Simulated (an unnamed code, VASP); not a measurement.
# PbSe (Clausthalite) in two plane-wave programs, part 2 of 2

Aim: how closely do two programs agree when they are given the same cell, functional and k mesh? The cell is taken from a series of runs on this material, whose earlier steps may have relaxed, scaled, displaced or heated it; both programs get it as it stands.

VASP 6.6.1 and the unnamed code.

So far: Starting point; VASP: zone-centre phonons, PBE.

In doubt: the program warns that the response may not be converged on this k-mesh, which bears on the force constants and all frequencies.

### 3. The unnamed code: zone-centre phonons, PBE

Level of this step: the unnamed code beside VASP: Kohn-Sham DFT, plane waves, PBE (unnamed code).

The unnamed code runs on its PAW soft_1 files.

The same cell, functional and mesh now go to the unnamed code, which takes its cutoff from its data sets.

File input.yaml:

```yaml
crystal:
  lattice:
    - [0.0, 3.0880331286, 3.0880331286]
    - [3.0880331286, 0.0, 3.0880331286]
    - [3.0880331286, 3.0880331286, 0.0]
  atoms:
    - { symbol: Se, position: [0.5, 0.5, 0.5] }
    - { symbol: Pb, position: [0.0, 0.0, 0.0] }
kpoints:
  mp_grid: { grid: [16, 16, 16] }
hamiltonian:
  xc: pbe
  pseudopotentials: { kind: paw, paw: { folder: soft_1 } }
scf:
  occupations: { method: fixed }
output:
  eigenvalues: true
phonons:
  method: dfpt
  dielectric: true
  rigid_motions: translations
```

Run with:

```bash
dft run input.yaml --threads 4 --pin off --max-ram 10240MiB --backend cpu --events-out ev --progress --plain --runs-dir out
```

Numbers of over 12 decimals in the logs are rounded to 6 here.

The log of the run:

```text
Engine: dft, x86_64-unknown-linux-gnu
Pseudopotentials: kind: paw
Pseudopotential: Se, paw, valence charge 16, recommended cutoff 420 eV (normal), soft_1/Se.paw
Pseudopotential: Pb, paw, valence charge 14, recommended cutoff 420 eV (normal), soft_1/Pb.paw
Functional definition: PBE
  parameter kappa = 0.804
  parameter beta = 0.066725
  exchange = pbe_x(kappa = kappa, mu = beta*pi^2/3)
  correlation = pbe_c(beta = beta)
Crystal: 2 atoms, lattice volume = 58.895 Å³
Basis set: ecut = 420 eV, 1139 PW (Γ), exchange–correlation on 60×60×60 points (8 copies of the dense FFT grid, shifted against one another)
Bands: 19, of which v1, the nominal top of the filled ones, is band 15 counted from 1 (14 counted from 0)
Symmetry: 48 space group operations
k-points: 349 of 4096 (irreducible under 8 space group operations, time reversal used)
Non-local potential: Se, projectors of the file, l = 0: 2, l = 1: 2, l = 2: 3, l = 3: 1
Non-local potential: Pb, projectors of the file, l = 0: 2, l = 1: 2, l = 2: 2, l = 3: 1
PAW form: soft (Blöchl's): semilocal exchange-correlation on the pseudo side does not see the compensation charge
PAW one-centre angular grid: Se, 590 points (default); XC on 64 Gauss nodes
PAW one-centre angular grid: Pb, 590 points (default); XC on 64 Gauss nodes
Initial density: superposition of atomic densities (chi_scale 0.1, normalization cell, long waves kept (reshape's long-wave potential 0.00 eV rms))
Initial wavefunctions: pseudopotential atomic-orbital guess
Functional: x = pbe(κ = 0.804, μ = 0.219515), c = pbe(β = 0.066725)
SCF iter   1: F=—  HF=-17379.144997 eV  |F-HF|=—  |Δ(HF+E_count)|=         —  Δρ=2.13e-2  dr2=4.37e-1  ethr=3.10e-3  ⟨swp⟩=5.1  Hψ=27744  notcnv=0  defer=596
preconditioner: auto → none  [insulator: Δε(μ)=0.552 eV  Ē_g=15.152 eV  n_scr=14 (ndim 8)  ℏωp=21.6 eV  f_vac=0.000  ε∞_Penn≈3.0]
SCF iter   2: F=—  HF=-17379.056234 eV  |F-HF|=—  |Δ(HF+E_count)|=   8.88e-2  Δρ=9.37e-3  dr2=5.21e-2  ethr=1.46e-3  ⟨swp⟩=2.8  Hψ=11393  notcnv=0  defer=650
SCF iter   3: F=—  HF=-17379.046423 eV  |F-HF|=—  |Δ(HF+E_count)|=   9.81e-3  Δρ=4.38e-3  dr2=1.09e-2  ethr=1.74e-4  ⟨swp⟩=2.8  Hψ=13111  notcnv=0  defer=657
SCF iter   4: F=—  HF=-17379.047428 eV  |F-HF|=—  |Δ(HF+E_count)|=   1.01e-3  Δρ=1.97e-3  dr2=2.24e-3  ethr=3.64e-5  ⟨swp⟩=3.0  Hψ=12385  notcnv=0  defer=677
SCF iter   5: F=—  HF=-17379.047575 eV  |F-HF|=—  |Δ(HF+E_count)|=   1.47e-4  Δρ=4.19e-4  dr2=1.06e-4  ethr=7.45e-6  ⟨swp⟩=3.0  Hψ=12450  notcnv=0  defer=677
SCF iter   6: F=—  HF=-17379.047607 eV  |F-HF|=—  |Δ(HF+E_count)|=   3.21e-5  Δρ=5.15e-5  dr2=1.57e-6  ethr=3.52e-7  ⟨swp⟩=3.0  Hψ=11875  notcnv=0  defer=611
SCF iter   7: F=—  HF=-17379.047608 eV  |F-HF|=—  |Δ(HF+E_count)|=   9.44e-7  Δρ=4.59e-6  dr2=1.04e-8  ethr=5.22e-9  ⟨swp⟩=2.0  Hψ=8496  notcnv=0
SCF iter   8: F=—  HF=-17379.047608 eV  |F-HF|=—  |Δ(HF+E_count)|=   5.65e-9  Δρ=9.87e-7  dr2=3.95e-10  ethr=3.47e-11  ⟨swp⟩=2.0  Hψ=11866  notcnv=0
SCF iter   9: F=-17379.047608 eV  HF=-17379.047608 eV  |F-HF|=1.09e-11  |Δ(HF+E_count)|=  3.24e-10  Δρ=1.45e-7  dr2=1.08e-11  ethr=1.00e-12  ⟨swp⟩=8.6  Hψ=43207  notcnv=0
SCF 1 converged in 9 iterations: F = -17379.047608 eV  dr2 = 1.08e-11
  greatest PAW one-centre occupation: 1.000 electrons in one spin orbital (limit 2), on the Se atom at site 0 (counted from 0), in its partial waves of l = 2
DFPT response loops at Γ: preconditioner auto → none (the input reference at scf.mixing.eps_inf says where Resta's filter doesn't serve); β = 0.50; Broyden in place of MSR1
── the response to a field inside a basis, on 18×18×18 k-points: an SCF that follows is theirs, and a resumed run solves both again ──
Bands: 16, of which v1, the nominal top of the filled ones, is band 15 counted from 1 (14 counted from 0)
k-points: 570
Initial density: handed on by an earlier stage of this run
Initial wavefunctions: pseudopotential atomic-orbital guess (no wavefunctions were taken with the density)
Eigensolver: Dense (570 Hₖ)
SCF iter   1: F=—  HF=-17379.043290 eV  |F-HF|=—  |Δ(HF+E_count)|=         —  Δρ=1.02e-4  dr2=1.40e-6  ethr=1.00e-1
preconditioner: auto → none  [insulator: Δε(μ)=0.433 eV  Ē_g=13.300 eV  n_scr=14 (ndim 8)  ℏωp=21.6 eV  f_vac=0.024  ε∞_Penn≈3.6]
SCF iter   2: F=—  HF=-17379.043290 eV  |F-HF|=—  |Δ(HF+E_count)|=   9.22e-7  Δρ=4.98e-5  dr2=3.58e-7  ethr=4.67e-9
SCF iter   3: F=-17379.043291 eV  HF=-17379.043291 eV  |F-HF|=4.43e-9  |Δ(HF+E_count)|=   5.23e-7  Δρ=1.11e-5  dr2=3.70e-8  ethr=1.19e-9
SCF 1 converged in 3 iterations: F = -17379.043291 eV  dr2 = 3.70e-8
DFPT response loops at Γ: mixed as the last ones told, above
WARN: field response: ε∞ stands inside a basis, on 18×18×18 points; the force constants stand on the 16×16×16 k-mesh, whose period is 12.88 times the interband length at k = (0.0000, 0.0000, -0.5000), direct gap 0.380 eV, under 14: take them and everything formed from them as unconverged, and compare with a denser kpoints.mp_grid
SCF converged after 9 iterations
Free energy (F): -17379.047608 eV
Harris-Foulkes:  -17379.047608 eV  (|F-HF|=1.09e-11)
Internal energy: -17379.047608 eV  (E = F + TS)
E sigma→0 (E₀):  -17379.047608 eV
Fermi energy:    8.507880 eV
--- Per-component energies (eV) ---
  E_band       = -437.322802
  E_kinetic    = 402.218651
  E_local      = -3761.627454  (includes V_loc(G=0)·N_el)
  E_nonlocal   = -49.226820
  E_hartree    = 1827.218771
  E_xc         = -291.749646
  E_vxc        = -229.176962  (∫ρ·V_xc dr)
  E_paw        = -12520.879788  (= ΣΔE_a)
  E_vpaw       = -453.947289  (= ΣTr[D̂ρ^β])
  E_aug_tail   = -0.000372  (compensation charges beyond the density's cutoff)
  E_ewald      = -2985.000949
  E_smearing   = -0.000000  (= −TS)
  E_closure    = 0.000000  (closes the sum)
  Σ components = -17379.047608   (vs F -17379.047608, Δ=0.00e0)
--- Band table (eV; the first three rows and the last of 349) ---
  k-point 0: bands = [... 11 lower, 2.1818, 6.7711, 6.7711, 6.7711, 13.1839, 13.1839, 13.1839, 15.1104]
  k-point 1: bands = [... 11 lower, 2.0865, 6.7809, 6.7809, 6.8382, 12.8530, 12.9949, 12.9949, 15.0390]
  k-point 2: bands = [... 11 lower, 1.8242, 6.8102, 6.8102, 7.0175, 12.1571, 12.5430, 12.5430, 14.9242]
  k-point 348: bands = [... 11 lower, 0.6082, 4.4985, 4.4985, 7.7850, 10.4421, 13.4621, 13.4621, 16.2126]
--- Phonons (Γ-DFPT): 2 representative perturbations + reference, on 349 of 4096 k-points (Σ response iterations 6) ---
  k mesh reduced under 8 symmetry operations, with k and −k counted as one. Each operation leaves every solved perturbation unchanged. A smaller set is not considered because the run solves the response to a homogeneous field
  ASR residual: 1.677e-4 → 0.000e0 eV/Å²; symmetrization residual: 2.770e-7 eV/Å²
  ASR residual per site (eV/Å²): 2.12e-5 1.68e-4
  Γ frequencies (cm⁻¹): 0.00 0.00 0.00 43.56 43.56 43.56
  ε∞ (high-frequency dielectric tensor):
       20.799218     0.000000    -0.000000
        0.000000    20.799218    -0.000000
       -0.000000    -0.000000    20.799218
  ε⁰ (static dielectric tensor: ions relaxed, cell fixed):
      199.874099    -0.000000     0.000000
       -0.000000   199.874099    -0.000000
        0.000000    -0.000000   199.874099
  ε⁰ − ε∞ (ionic part):
      179.074881    -0.000000     0.000000
       -0.000000   179.074881     0.000000
        0.000000     0.000000   179.074881
  softest optical mode at Γ: 43.56 cm⁻¹; the repairs (sum rule, projections) moved no ω² at Γ by more than (0.48 cm⁻¹)²
  Born effective charges Z* (e; rows j = field, columns β = displacement):
    site 0:
        -4.82218   -0.00000   -0.00000
         0.00000   -4.82218    0.00000
        -0.00000   -0.00000   -4.82218
    site 1:
         4.82218    0.00000    0.00000
        -0.00000    4.82218   -0.00000
         0.00000    0.00000    4.82218
  Z* charge neutrality: 3.219e-4 e pre-enforcement
  solved inside a basis spanned on kpoints, on 18×18×18 k-points transformed towards the longest dipole: ε∞ is read to err by 6.8e-2, Z* by 1.7e-2 e (field_mesh: kpoints solves on kpoints); Z* is corrected for what the basis lacks
  optical modes at Γ without the LO–TO term, one row a degenerate level:
      ω (cm⁻¹)  modes    IR ((D/Å)²/amu)
         43.56      3            28.1474
  optical modes at Γ + LO–TO along q̂ = [1.0000, 0.0000, 0.0000]:
      ω (cm⁻¹)  modes    IR ((D/Å)²/amu)
         43.56      2            18.7649
        135.03      1             9.3825
  optical modes at Γ + LO–TO along q̂ = [0.0000, 1.0000, 0.0000]:
      ω (cm⁻¹)  modes    IR ((D/Å)²/amu)
         43.56      2            18.7649
        135.03      1             9.3825
  optical modes at Γ + LO–TO along q̂ = [0.0000, 0.0000, 1.0000]:
      ω (cm⁻¹)  modes    IR ((D/Å)²/amu)
         43.56      2            18.7649
        135.03      1             9.3825
```

The job ended after 3.7 min (4 threads of Intel Xeon at 2.50GHz (Skylake/Cascade Lake), shared host; peak memory 2.1 GiB).

Reading the cycles: dr2 is the Hartree energy of the density residual (eV), the measure of convergence; HF is the Harris–Foulkes estimate of the energy, which meets the free energy F at convergence.

### 4. Comparison

Known differences besides the potentials themselves: fixed occupations in the unnamed code, narrow Gaussian smearing in VASP; VASP's response is taken on the typed mesh, the unnamed code refines its own for the field response alone; the data sets hold 30 valence electrons in the unnamed code (on its PAW soft_1 files) and 20 in VASP; the cutoff is 420 eV in the unnamed code and 500 eV in VASP. Total energies have different zeros and are not compared.

Both answers:

| quantity | unnamed code | VASP | difference |
| --- | --- | --- | --- |
| ε∞ xx | 20.80 | 21.09 | -1.36 % |
| ε∞ yy | 20.80 | 21.09 | -1.36 % |
| ε∞ zz | 20.80 | 21.09 | -1.36 % |
| Born charge of Se1 (mean of the diagonal) (e) | -4.82 | -4.80 | -0.02 |
| Born charge of Pb2 (mean of the diagonal) (e) | 4.82 | 4.80 | +0.02 |
| optical mode 1 to 3 (cm⁻¹) | 43.6 | 43.9 | -0.3 |

Modes are paired by rising frequency, not by their patterns, so a pair may set unlike modes beside each other; they are those without the splitting of longitudinal modes.

### 5. Results

```json
{"r.m.s. difference of the optical zone-centre modes, each program's sorted by frequency (zone-centre phonons, PBE)": "0.31 cm⁻¹", "difference in ε∞ xx (zone-centre phonons, PBE)": "-1.4 %"}
```

The r.m.s. difference of the optical zone-centre modes, each program's sorted by frequency is 0.31 cm⁻¹ (zone-centre phonons, PBE). The data sets hold unlike numbers of valence electrons (30 in the unnamed code and 20 in VASP), so part of the differences may come from the potentials. Among the rows given in per cent, the largest difference of the zone-centre phonons, PBE pair is in ε∞ xx, -1.4 %. Such differences can come from data sets, numerical settings and the points named under the comparisons, not from the functional's error against experiment.

[Lines on the potential files, build, host, timing and source positions are cut from VASP's logs without a mark.]

[Logs are printed without paths, hosts, clocks, repeated set-up lines and the standing remarks that a program may print on its own settings, such as how far it seeks lower states.]

[Hosts, paths, dates, database ids (printed as entryN), source tags and the programs' standing remarks are cut or masked in the printed files.]

[VASP runs that did not converge can be left out without a line of their own.]
